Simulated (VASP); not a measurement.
# Ru6N in VASP: single point with PBE+D3(BJ)

Aim: the single point of Ru6N with PBE+D3(BJ).

Everything below comes from runs of VASP 6.6.1. Logs are shortened: lines on timing, memory, paths and dates and some standing lists are left out, and cuts for length are marked.

## Step 1: The cell of the first run

The cell holds a slab with vacuum, 14 atoms: a = 5.395 Å, b = 5.395 Å, c = 24.366 Å, α = 90.00°, β = 90.00°, γ = 120.00°.

## Step 2: Single point, PBE+D3(BJ)

Input file INCAR:

```
PREC     = Accurate       # precision mode
ENCUT    = 520            # plane-wave cutoff, eV
EDIFF    = 1E-6           # SCF threshold, eV
ISMEAR   = 0              # smearing method
SIGMA    = 0.1            # smearing width, eV
LREAL    = False          # projectors in reciprocal space
LASPH    = True           # aspherical terms in the spheres
NELM     = 100            # most SCF steps
ALGO     = Normal         # electronic algorithm
ISIF     = 2              # what is computed and relaxed
LWAVE    = False          # write WAVECAR
LCHARG   = False          # write CHGCAR
LDIPOL   = True         
IDIPOL   = 3            
DIPOL    = 0.5 0.5 0.460
GGA      = PE             # functional
IVDW     = 12             # dispersion correction
NBANDS   = 102            # bands
```

Input file KPOINTS:

```
regular mesh
0
Gamma
  6 6 1
```

Input file POSCAR:

```
Ru6N
1.0
    5.3951895544      0.0000000000      0.0000000000
   -2.6975947772      4.6723712124      0.0000000000
    0.0000000000      0.0000000000     24.3658179922
Ru N
12 2
Direct
    0.1666666667      0.3333333333      0.3488493595
    0.1666666667      0.8333333333      0.3488493595
    0.6666666667      0.3333333333      0.3488493595
    0.6666666667      0.8333333333      0.3488493595
    0.3356302415      0.1643697585      0.4338536836
    0.3356302415      0.6712604830      0.4338536836
    0.8287395170      0.1643697585      0.4338536836
    0.8333333333      0.6666666667      0.4339224796
    0.1666666667      0.3333333333      0.5170055927
    0.1648965699      0.8324482849      0.5200787933
    0.6675517151      0.3351034301      0.5200787933
    0.6675517151      0.8324482849      0.5200787933
    0.8333333333      0.6666666667      0.5893294963
    0.8333333333      0.6666666667      0.6361453369
```

Potentials or basis: VASP PAW PBE potentials, release 64 (Ru_pv, N).

Run with:

```bash
> cat potpaw_PBE.64/Ru_pv/POTCAR potpaw_PBE.64/N/POTCAR > POTCAR
> mpirun -np 1 vasp_std > vasp.out
```

OUTCAR:

```text
PREC = Accurate
   ENCUT = 520
   EDIFF = 1E-6
   ISMEAR = 0
   LREAL = False
   LASPH = True
   NELM = 100
   ISIF = 2
   GGA = PE
   IVDW = 12
 IVDW          = 12

 ion  position               nearest neighbor table
   1  0.167  0.333  0.349-   5 2.60   7 2.60   6 2.60   3 2.70   3 2.70   2 2.70   2 2.70   4 2.70
                             4 2.70
   2  0.167  0.833  0.349-   6 2.59   5 2.59   8 2.59   4 2.70   4 2.70   3 2.70   1 2.70   1 2.70
                             3 2.70
   3  0.667  0.333  0.349-   7 2.59   5 2.59   8 2.59   1 2.70   1 2.70   2 2.70   4 2.70   4 2.70
                             2 2.70
   4  0.667  0.833  0.349-   6 2.59   7 2.59   8 2.59   2 2.70   2 2.70   1 2.70   3 2.70   3 2.70
                             1 2.70
   5  0.336  0.164  0.434-   9 2.57   3 2.59   2 2.59   1 2.60  11 2.61  10 2.61   7 2.66   6 2.66
                             8 2.70   8 2.70   7 2.73   6 2.73
   6  0.336  0.671  0.434-   9 2.57   2 2.59   4 2.59   1 2.60  10 2.61  12 2.61   7 2.66   5 2.66
                             8 2.70   8 2.70   5 2.73   7 2.73
   7  0.829  0.164  0.434-   9 2.57   3 2.59   4 2.59   1 2.60  11 2.61  12 2.61   5 2.66   6 2.66
                             8 2.70   8 2.70   5 2.73   6 2.73
   8  0.833  0.667  0.434-   4 2.59   2 2.59   3 2.59  12 2.61  10 2.61  11 2.61   6 2.70   7 2.70
                             5 2.70   5 2.70   6 2.70   7 2.70
   9  0.167  0.333  0.517-   5 2.57   7 2.57   6 2.57  11 2.70  11 2.70  12 2.70  10 2.70  10 2.70
                            12 2.70
  10  0.165  0.832  0.520-  13 2.29   8 2.61   6 2.61   5 2.61  12 2.68  11 2.68   9 2.70   9 2.70
                            12 2.71  11 2.71
  11  0.668  0.335  0.520-  13 2.29   8 2.61   7 2.61   5 2.61  12 2.68  10 2.68   9 2.70   9 2.70
                            12 2.71  10 2.71
  12  0.668  0.832  0.520-  13 2.29   8 2.61   6 2.61   7 2.61  10 2.68  11 2.68   9 2.70   9 2.70
                            10 2.71  11 2.71
  13  0.833  0.667  0.589-  14 1.14  12 2.29  10 2.29  11 2.29
  14  0.833  0.667  0.636-  13 1.14

  LATTYP: Found a hexagonal cell.
 ALAT       =     5.3951895544
 C/A-ratio  =     4.5162116635

  Lattice vectors:

 A1 = (   5.3951895544,   0.0000000000,   0.0000000000)
 A2 = (  -2.6975947772,   4.6723712124,   0.0000000000)
 A3 = (   0.0000000000,   0.0000000000,  24.3658179922)

Analysis of symmetry for initial positions (statically):
=====================================================================
 Subroutine PRICEL returns:
 Original cell was already a primitive cell.

 Routine SETGRP: Setting up the symmetry group for a
 hexagonal supercell.

 Subroutine GETGRP returns: Found  6 space group operations
 (whereof  2 operations were pure point group operations)
 out of a pool of 24 trial point group operations.

The static configuration has the point symmetry C_1h.
 The point group associated with its full space group is C_3v.

Analysis of symmetry for dynamics (positions and initial velocities):
=====================================================================
 Subroutine PRICEL returns:
 Original cell was already a primitive cell.

 Routine SETGRP: Setting up the symmetry group for a
 hexagonal supercell.

 Subroutine GETGRP returns: Found  6 space group operations
 (whereof  2 operations were pure point group operations)
 out of a pool of 24 trial point group operations.

The dynamic configuration has the point symmetry C_1h.
 The point group associated with its full space group is C_3v.

 Subroutine INISYM returns: Found  6 space group operations
 (whereof  2 operations are pure point group operations),
 and found     1 'primitive' translations

----------------------------------------------------------------------------------------

                                     Primitive cell

  volume of cell :     614.2215

  direct lattice vectors                    reciprocal lattice vectors
     5.395189554  0.000000000  0.000000000     0.185350300  0.107012045  0.000000000
    -2.697594777  4.672371212  0.000000000     0.000000000  0.214024091  0.000000000
     0.000000000  0.000000000 24.365817992     0.000000000  0.000000000  0.041041101

  length of vectors
     5.395189554  5.395189554 24.365817992     0.214024091  0.214024091  0.041041101

  position of ions in fractional coordinates (direct lattice)
     0.166666667  0.333333333  0.348849360
     0.166666667  0.833333333  0.348849360
     0.666666667  0.333333333  0.348849360
     0.666666667  0.833333333  0.348849360
     0.335630241  0.164369759  0.433853684
     0.335630241  0.671260483  0.433853684
     0.828739517  0.164369759  0.433853684
     0.833333333  0.666666667  0.433922480
     0.166666667  0.333333333  0.517005593
     0.164896570  0.832448285  0.520078793
     0.667551715  0.335103430  0.520078793
     0.667551715  0.832448285  0.520078793
     0.833333333  0.666666667  0.589329496
     0.833333333  0.666666667  0.636145337

  ion indices of the primitive-cell ions
   primitive index   ion index
                 1           1
                 2           2
                 3           3
                 4           4
                 5           5
                 6           6
                 7           7
                 8           8
                 9           9
                10          10
                11          11
                12          12
                13          13
                14          14

----------------------------------------------------------------------------------------

 KPOINTS: regular mesh

Automatic generation of k-mesh.
 Grid dimensions read from file:
 generate k-points for:    6    6    1

 Generating k-lattice:

  Cartesian coordinates                     Fractional coordinates (reciprocal lattice)
     0.030891717  0.017835341  0.000000000     0.166666667  0.000000000  0.000000000
     0.000000000  0.035670682  0.000000000     0.000000000  0.166666667  0.000000000
     0.000000000  0.000000000  0.041041101     0.000000000  0.000000000  1.000000000

  Length of vectors
     0.035670682  0.035670682  0.041041101

  Shift w.r.t. Gamma in fractional coordinates (k-lattice)
     0.000000000  0.000000000  0.000000000

 Subroutine IBZKPT returns following result:
 ===========================================

 Found      7 irreducible k-points:

 Following reciprocal coordinates:
            Coordinates               Weight
  0.000000  0.000000  0.000000      1.000000
  0.166667  0.000000  0.000000      6.000000
  0.333333  0.000000  0.000000      6.000000
  0.500000 -0.000000  0.000000      3.000000
  0.166667  0.166667  0.000000      6.000000
  0.333333  0.166667  0.000000     12.000000
  0.333333  0.333333  0.000000      2.000000
   k-points           NKPTS =      7   k-points in BZ     NKDIM =      7   number of bands    NBANDS=    102
   number of dos      NEDOS =    301   number of ions     NIONS =     14
   total plane-waves  NPLWV = 307200
   dimension x,y,z NGX =    40 NGY =   40 NGZ =  192
   dimension x,y,z NGXF=    80 NGYF=   80 NGZF=  384
   ions per type =              12   2
   NGX,Y,Z   is equivalent  to a cutoff of  12.33, 12.33, 13.10 a.u.
   NGXF,Y,Z  is equivalent  to a cutoff of  24.65, 24.65, 26.20 a.u.
 SYSTEM =  unknown system
   PREC   = accura    normal or accurate (medium, high low for compatibility)
   ISTART =      0    job   : 0-new  1-cont  2-samecut
   ICHARG =      2    charge: 1-file 2-atom 10-const
   ISPIN  =      1    spin polarized calculation?
   LNONCOLLINEAR =      F non collinear calculations
   LSORBIT =      F    spin-orbit coupling
   LASPH  =      T    aspherical Exc in radial PAW
   ENCUT  =  520.0 eV  38.22 Ry    6.18 a.u.  10.03 10.03 45.30*2*pi/ulx,y,z
   NELM   =    100;   NELMIN=  2; NELMDL= -5     # of ELM steps
   EDIFF  = 0.1E-05   stopping-criterion for ELM
   LREAL  =      F    real-space projection
   EDIFFG = 0.1E-04   stopping-criterion for IOM
   NSW    =      0    number of steps for IOM
   IBRION =     -1    ionic relax: 0-MD 1-quasi-New 2-CG
   NFREE  =      0    steps in history (QN), initial steepest desc. (CG)
   ISIF   =      2    stress and relaxation
   ISYM   =      2    0-nonsym 1-usesym 2-fastsym
   POTIM  = 0.5000    time-step for ionic-motion
   TEBEG  =    0.0;   TEEND  =   0.0 temperature during run
   PSTRESS=    0.0 pullay stress
   NELECT =     178.0000    total number of electrons
   NUPDOWN=      -1.0000    fix difference up-down
   EMIN   =  10.00;   EMAX   =-10.00  energy-range for DOS
   EFERMI =   0.00;   METHOD = LEGACY
   ISMEAR =     0;   SIGMA  =   0.10  broadening in eV -4-tet -1-fermi 0-gaus
   EFERMI_NEDOS =   21; number of points for ismear=-14 and -15
   IALGO  =     38    algorithm
   IMIX   =      4    mixing-type and parameters
     AMIX     =   0.40;   BMIX     =  1.00
     AMIX_MAG =   1.60;   BMIX_MAG =  1.00
  volume/ion in A,a.u.               =      43.87       296.07
  Fermi-wavevector in a.u.,A,eV,Ry     =   1.083361  2.047255 15.968761  1.173671
  Thomas-Fermi vector in A             =   2.219425
   LORBIT       =      0    0 simple, 1 ext, 2 COOP (PROOUT), +10 PAW based schemes
   GGA     = PE    functional components
   LHFCALC =     F    Hartree Fock is set to
   AEXX    =    0.0000 exact exchange contribution
   IVDW    =    12    specifies the selected vdW correction
   LEPSILON=     F    determine dielectric tensor
   LRPA    =     F    only Hartree local field effects (RPA)
 non-spin polarized calculation
 Gauss-broadening in eV      SIGMA  =   0.10
  energy-cutoff  :      520.00
  volume of cell :      614.22
 maximum number of plane-waves:     16614
   NGX = 21   NGY = 21   NGZ = 91

 dipolmoment           0.000000      0.000000     -0.002501 electrons x Angstroem

 number of electron     178.0000014 magnetization

 dipolmoment           0.000000      0.000000      0.025951 electrons x Angstroem

 Free energy of the ion-electron system (eV)
  ---------------------------------------------------
  ext. energy  EPLUGINS =         0.00000000
  ---------------------------------------------------
  free energy    TOTEN  =      -119.23052418 eV

  energy without entropy =     -119.16093420  energy(sigma->0) =     -119.19572919

 E-fermi :   0.0636     XC(G=0):  -4.8754

 val. band max:        0.0452077037   @ k =   0.3333   0.0000   0.0000
 cond. band min:       0.0889621960   @ k =   0.0000   0.0000   0.0000
 fundamental gap:      0.0437544923
 Fermi energy:         0.0636358156

 k-point     1 :       0.0000    0.0000    0.0000
  band No.  band energies     occupation
      1     -43.8847      2.00000
      2     -43.8847      2.00000
      3     -43.8698      2.00000
      4     -43.7662      2.00000
      5     -43.6441      2.00000
      6     -43.5863      2.00000
[... 717 lines left out ...]
    100       0.8374      0.00000
    101       0.8944      0.00000
 [bands above 101 left out]

------------------------ aborting loop because EDIFF is reached ----------------------------------------

 vacuum level on the upper side and lower side of the slab       (xc-potential included)        -0.017        -0.200

 Edisp (eV)   -5.26607

 E8    (eV) :    -2.4773

  FORCE on cell =-STRESS in cart. coord.  units (eV):
  Direction    XX          YY          ZZ          XY          YZ          ZX
  --------------------------------------------------------------------------------------
  -------------------------------------------------------------------------------------
  Total      -8.30672    -8.30672     0.99951     0.00000     0.00000     0.00000
  in kB     -21.66781   -21.66781     2.60720     0.00000     0.00000     0.00000
  external pressure =      -13.58 kB  Pullay stress =        0.00 kB

 VOLUME and BASIS-vectors are now :
 -----------------------------------------------------------------------------
  energy-cutoff  :      520.00
  volume of cell :      614.22
      direct lattice vectors                 reciprocal lattice vectors
     5.395189554  0.000000000  0.000000000     0.185350300  0.107012045  0.000000000
    -2.697594777  4.672371212  0.000000000     0.000000000  0.214024091  0.000000000
     0.000000000  0.000000000 24.365817992     0.000000000  0.000000000  0.041041101

 POSITION                                       TOTAL-FORCE (eV/Angst)
 -----------------------------------------------------------------------------------
      0.00000      1.55746      8.50000         0.000000     -0.000000      0.090452
     -1.34880      3.89364      8.50000        -0.218992     -0.126435     -0.046729
      2.69759      1.55746      8.50000         0.000000      0.252870     -0.046729
      1.34880      3.89364      8.50000         0.218992     -0.126435     -0.046729
      1.36739      0.76800     10.57120         0.005402     -0.003119      0.011319
      0.00000      3.13638     10.57120         0.000000      0.006238      0.011319
      4.02780      0.76800     10.57120        -0.005402     -0.003119      0.011319
      2.69759      3.11491     10.57288         0.000000     -0.000000     -0.015498
      0.00000      1.55746     12.59726         0.000000     -0.000000      0.020730
     -1.35596      3.88951     12.67215         0.002728      0.001575      0.008591
      2.69759      1.56573     12.67215         0.000000     -0.003150      0.008591
      1.35596      3.88951     12.67215        -0.002728      0.001575      0.008591
      2.69759      3.11491     14.35950         0.000000     -0.000000     -0.955152
      2.69759      3.11491     15.50020         0.000000     -0.000000      0.939927
 -----------------------------------------------------------------------------------
    total drift:                               -0.000001      0.000000      0.001558

  FREE ENERGIE OF THE ION-ELECTRON SYSTEM (eV)
  ---------------------------------------------------
  free  energy   TOTEN  =      -124.4965918048 eV

  energy  without entropy=     -124.4270018201  energy(sigma->0) =     -124.46179681

 vacuum level on the upper side and lower side of the slab         5.173         4.988
```

Run time: 15 min. Hardware: 1 thread of AMD EPYC 7R13 (Zen 3), shared host; peak memory 0.8 GiB.

Results:

| Property | Result |
| --- | --- |
| Free energy | -124.4966 eV |
| Largest force | 0.955 eV/Å |
| Band gap on the k mesh | zero (bands 89 and 90 overlap by 0.91 eV) |
| Dispersion energy per atom | -0.376 eV |

Forces on the atoms (eV/Å):
```
Ru   0.000  0.000  0.090
Ru  -0.219 -0.126 -0.047
Ru   0.000  0.253 -0.047
Ru   0.219 -0.126 -0.047
Ru   0.005 -0.003  0.011
Ru   0.000  0.006  0.011
Ru  -0.005 -0.003  0.011
Ru   0.000  0.000 -0.015
Ru   0.000  0.000  0.021
Ru   0.003  0.002  0.009
Ru   0.000 -0.003  0.009
Ru  -0.003  0.002  0.009
N    0.000  0.000 -0.955
N    0.000  0.000  0.940
```

Levels at points of the mesh, in eV from the Fermi level:
```tsv
k point	band 87	band 88	band 89	band 90	band 91	band 92
(0.00, 0.00, 0.00)	0.32	0.47	0.47	0.70	0.97	0.97
(0.50, 0.00, 0.00)	-0.60	-0.46	-0.44	-0.44	-0.34	-0.23
```

Caveat: the standard files for N, O and F lose accuracy on very short bonds.
